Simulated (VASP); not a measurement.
# LaFe2P2 (I4/mmm) in VASP: equation of state, part 2 of 2

VASP 6.6.1. Earlier steps stand in the parts before.

**3. Equation of state, PBE, collinear spin, ferromagnetic start, 15.16 Å³/atom (volume scaled by 0.96)**

INCAR reads:

```
SYSTEM = LaFe2P2
PREC = Accurate ; ENCUT = 520
EDIFF = 1E-7 ; ISMEAR = -1
SIGMA = 0.05 ; LREAL = .False.
LASPH = .True. ; NELM = 150
ALGO = Normal ; ISIF = 2
LWAVE = .False. ; LCHARG = .False.
ISPIN = 2 ; MAGMOM = 0 3 3 0 0
LORBIT = 11 ; LMAXMIX = 6
GGA = PE ; NBANDS = 30
```

KPOINTS reads:

```
Automatic mesh
0
Gamma
  10 10 10
  0 0 0
```

POSCAR reads:

```
LaFe2P2
1.0
   -1.8672999540      1.8672999540      5.4355468411
    1.8672999540     -1.8672999540      5.4355468411
    1.8672999540      1.8672999540     -5.4355468411
La Fe P
1 2 2
Direct
    0.0000000000      0.0000000000      0.0000000000
    0.2500000000      0.7500000000      0.5000000000
    0.7500000000      0.2500000000      0.5000000000
    0.3477425600      0.3477425600      0.0000000000
    0.6522574400      0.6522574400      0.0000000000
```

Potentials or basis: VASP PAW PBE potentials, release 64 (La, Fe, P).

Launch:

```console
cat potpaw_PBE.64/La/POTCAR potpaw_PBE.64/Fe/POTCAR potpaw_PBE.64/P/POTCAR > POTCAR
mpirun -np 1 vasp_std > vasp.out
```

Run time: 11 min. Hardware: 1 thread of Intel Xeon 6975P-C (Granite Rapids), shared host; peak memory 0.7 GiB.

Results (log left out):

```
Free energy                                           : -37.0132 eV
Pressure                                              : 9.9 GPa
Largest force                                         : 0.969 eV/Å
Band gap on the k mesh                                : none (metal or under the smearing width)
Net moment                                            : 0.00 μB per cell
Valence electrons inside the program's atomic spheres : La 8.62; Fe 7.82; P 2.55
```

Caveat: the starting moments collapsed, and a magnetic state may lie lower.

**4. Equation of state, PBE, collinear spin, ferromagnetic start, 15.48 Å³/atom (volume scaled by 0.98)**

INCAR reads:

```
PREC     = Accurate       # precision mode
ENCUT    = 520            # plane-wave cutoff, eV
EDIFF    = 1E-7           # SCF threshold, eV
ISMEAR   = -1             # smearing method
SIGMA    = 0.05           # smearing width, eV
LREAL    = F              # projectors in reciprocal space
LASPH    = T              # aspherical terms in the spheres
NELM     = 120            # most SCF steps
ALGO     = Normal         # electronic algorithm
ISIF     = 2              # what is computed and relaxed
LWAVE    = F              # write WAVECAR
LCHARG   = F              # write CHGCAR
ISPIN    = 2              # spin polarisation
MAGMOM   = 0 3 3 0 0      # initial moments
LORBIT   = 11             # projections on sites
LMAXMIX  = 6              # l up to which the mixer works
GGA      = PE             # functional
NBANDS   = 30             # bands
```

KPOINTS reads:

```
Automatic mesh
0
Gamma
  10 10 10
```

Changes to POSCAR since step 3:

```diff
@@ -2,5 +2,5 @@
 1.0
-   -1.8672999540      1.8672999540      5.4355468411
-    1.8672999540     -1.8672999540      5.4355468411
-    1.8672999540      1.8672999540     -5.4355468411
+   -1.8801782916      1.8801782916      5.4730345557
+    1.8801782916     -1.8801782916      5.4730345557
+    1.8801782916      1.8801782916     -5.4730345557
 La Fe P
```

Launch:

```console
cat potpaw_PBE.64/La/POTCAR potpaw_PBE.64/Fe/POTCAR potpaw_PBE.64/P/POTCAR > POTCAR
mpirun -np 1 vasp_std > vasp.out
```

It took 11 min on 1 thread of Intel Xeon 6975P-C (Granite Rapids), shared host; peak memory 0.71 GiB.

The run converged. Its results:

| Property | Result |
| --- | --- |
| Free energy | -37.0924 eV |
| Pressure | 6.2 GPa |
| Largest force | 0.745 eV/Å |
| Band gap on the k mesh | none (metal or under the smearing width) |
| Net moment | 0.00 μB per cell |
| Valence electrons inside the program's atomic spheres | La 8.59; Fe 7.76; P 2.54 |

Caveat: the starting moments collapsed, and a magnetic state may lie lower.

**5. Equation of state, PBE, collinear spin, ferromagnetic start, 16.11 Å³/atom (volume scaled by 1.02)**

INCAR reads:

```
PREC = Accurate ; ENCUT = 520
EDIFF = 1E-7 ; ISMEAR = -1
SIGMA = 0.05 ; LREAL = F
LASPH = T ; NELM = 120
ALGO = Normal ; ISIF = 2
LWAVE = F ; LCHARG = F
ISPIN = 2 ; MAGMOM = 0 3 3 0 0
LORBIT = 11 ; LMAXMIX = 6
GGA = PE ; NBANDS = 30
```

KPOINTS reads:

```
regular mesh
0
Gamma
  10 10 10
```

Changes to POSCAR since step 4:

```diff
@@ -2,5 +2,5 @@
 1.0
-   -1.8801782916      1.8801782916      5.4730345557
-    1.8801782916     -1.8801782916      5.4730345557
-    1.8801782916      1.8801782916     -5.4730345557
+   -1.9054185960      1.9054185960      5.5465068740
+    1.9054185960     -1.9054185960      5.5465068740
+    1.9054185960      1.9054185960     -5.5465068740
 La Fe P
```

Launch:

```console
cat potpaw_PBE.64/La/POTCAR potpaw_PBE.64/Fe/POTCAR potpaw_PBE.64/P/POTCAR > POTCAR
mpirun -np 1 vasp_std > vasp.out
```

It took 10 min on 1 thread of Intel Xeon 6975P-C (Granite Rapids), shared host; peak memory 0.71 GiB.

Results (log left out):

```
Free energy                                           : -37.1486 eV
Pressure                                              : -0.3 GPa
Largest force                                         : 0.347 eV/Å
Band gap on the k mesh                                : none (metal or under the smearing width)
Net moment                                            : 0.00 μB per cell
Valence electrons inside the program's atomic spheres : La 8.55; Fe 7.65; P 2.52
```

Caveat: the starting moments collapsed, and a magnetic state may lie lower.

**6. Equation of state, PBE, collinear spin, ferromagnetic start, 16.43 Å³/atom (volume scaled by 1.04)**

INCAR reads:

```
SYSTEM = LaFe2P2
PREC     = Accurate       ! precision mode
ENCUT    = 520            ! plane-wave cutoff, eV
EDIFF    = 1E-7           ! SCF threshold, eV
ISMEAR   = -1             ! smearing method
SIGMA    = 0.05           ! smearing width, eV
LREAL    = .False.        ! projectors in reciprocal space
LASPH    = .True.         ! aspherical terms in the spheres
NELM     = 150            ! most SCF steps
ALGO     = Normal         ! electronic algorithm
ISIF     = 2              ! what is computed and relaxed
LWAVE    = .False.        ! write WAVECAR
LCHARG   = .False.        ! write CHGCAR
ISPIN    = 2              ! spin polarisation
MAGMOM   = 0 3 3 0 0      ! initial moments
LORBIT   = 11             ! projections on sites
LMAXMIX  = 6              ! l up to which the mixer works
GGA      = PE             ! functional
NBANDS   = 30             ! bands
```

KPOINTS reads:

```
regular mesh
0
Gamma
  10 10 10
  0 0 0
```

Changes to POSCAR since step 5:

```diff
@@ -2,5 +2,5 @@
 1.0
-   -1.9054185960      1.9054185960      5.5465068740
-    1.9054185960     -1.9054185960      5.5465068740
-    1.9054185960      1.9054185960     -5.5465068740
+   -1.9177917907      1.9177917907      5.5825241616
+    1.9177917907     -1.9177917907      5.5825241616
+    1.9177917907      1.9177917907     -5.5825241616
 La Fe P
```

Potentials or basis: VASP PAW PBE potentials, release 64 (La, Fe, P).

Launch:

```console
cat potpaw_PBE.64/La/POTCAR potpaw_PBE.64/Fe/POTCAR potpaw_PBE.64/P/POTCAR > POTCAR
mpirun -np 1 vasp_std > vasp.out
```

Wall time 11 min (1 thread of Intel Xeon 6975P-C (Granite Rapids), shared host); peak memory 0.73 GiB.

It converged, with:

```yaml
Free_energy: -37.1324 eV
Pressure: -3.0 GPa
Largest_force: 0.171 eV/Å
Band_gap_on_the_k_mesh: none (metal or under the smearing width)
Net_moment: 0.00 μB per cell
Valence_electrons_inside_the_program's_atomic_spheres: La 8.53; Fe 7.60; P 2.51
```

Caveat: the starting moments collapsed, and a magnetic state may lie lower.

**7. Equation of state, PBE, collinear spin, ferromagnetic start, 16.74 Å³/atom (volume scaled by 1.06)**

INCAR reads:

```
SYSTEM = LaFe2P2
ALGO = Normal
EDIFF = 1E-7
ENCUT = 520
GGA = PE
ISIF = 2
ISMEAR = -1
ISPIN = 2
LASPH = .True.
LCHARG = .False.
LMAXMIX = 6
LORBIT = 11
LREAL = .False.
LWAVE = .False.
MAGMOM = 0 3 3 0 0
NBANDS = 30
NELM = 120
PREC = Accurate
SIGMA = 0.05
```

KPOINTS reads:

```
k-points
0
Gamma
  10 10 10
  0 0 0
```

Changes to POSCAR since step 6:

```diff
@@ -2,5 +2,5 @@
 1.0
-   -1.9177917907      1.9177917907      5.5825241616
-    1.9177917907     -1.9177917907      5.5825241616
-    1.9177917907      1.9177917907     -5.5825241616
+   -1.9300073544      1.9300073544      5.6180825990
+    1.9300073544     -1.9300073544      5.6180825990
+    1.9300073544      1.9300073544     -5.6180825990
 La Fe P
```

Launch:

```console
cat potpaw_PBE.64/La/POTCAR potpaw_PBE.64/Fe/POTCAR potpaw_PBE.64/P/POTCAR > POTCAR
mpirun -np 1 vasp_std > vasp.out
```

Wall time 11 min (1 thread of Intel Xeon 6975P-C (Granite Rapids), shared host); peak memory 0.73 GiB.

It converged, with:

```
Free energy                                           : -37.0906 eV
Pressure                                              : -5.5 GPa
Largest force                                         : 0.009 eV/Å
Band gap on the k mesh                                : none (metal or under the smearing width)
Net moment                                            : 0.00 μB per cell
Valence electrons inside the program's atomic spheres : La 8.51; Fe 7.55; P 2.50
```

Caveat: the starting moments collapsed, and a magnetic state may lie lower.

**8. Equation of state, PBE, collinear spin, ferromagnetic start**

Potentials or basis: VASP PAW PBE potentials, release 64 (La, Fe, P).

No new run: the results of the series are fitted here.

Results:

| Property | Result |
| --- | --- |
| Equilibrium volume | 16.08 Å³/atom |
| Bulk modulus at fixed shape and positions | 148 GPa |
| Pressure derivative of the bulk modulus | 4.5 |

Energy against volume, from the lowest point:
| volume (Å³/atom) | energy (meV/atom) |
| --- | --- |
| 14.846 | 50.78 |
| 15.162 | 27.07 |
| 15.478 | 11.23 |
| 15.794 | 2.45 |
| 16.110 | 0.00 |
| 16.426 | 3.25 |
| 16.742 | 11.60 |

Caveat: the cell was scaled at fixed shape and fractional positions, which overstates the stiffness of a crystal with free parameters, most of all of layers and chains.
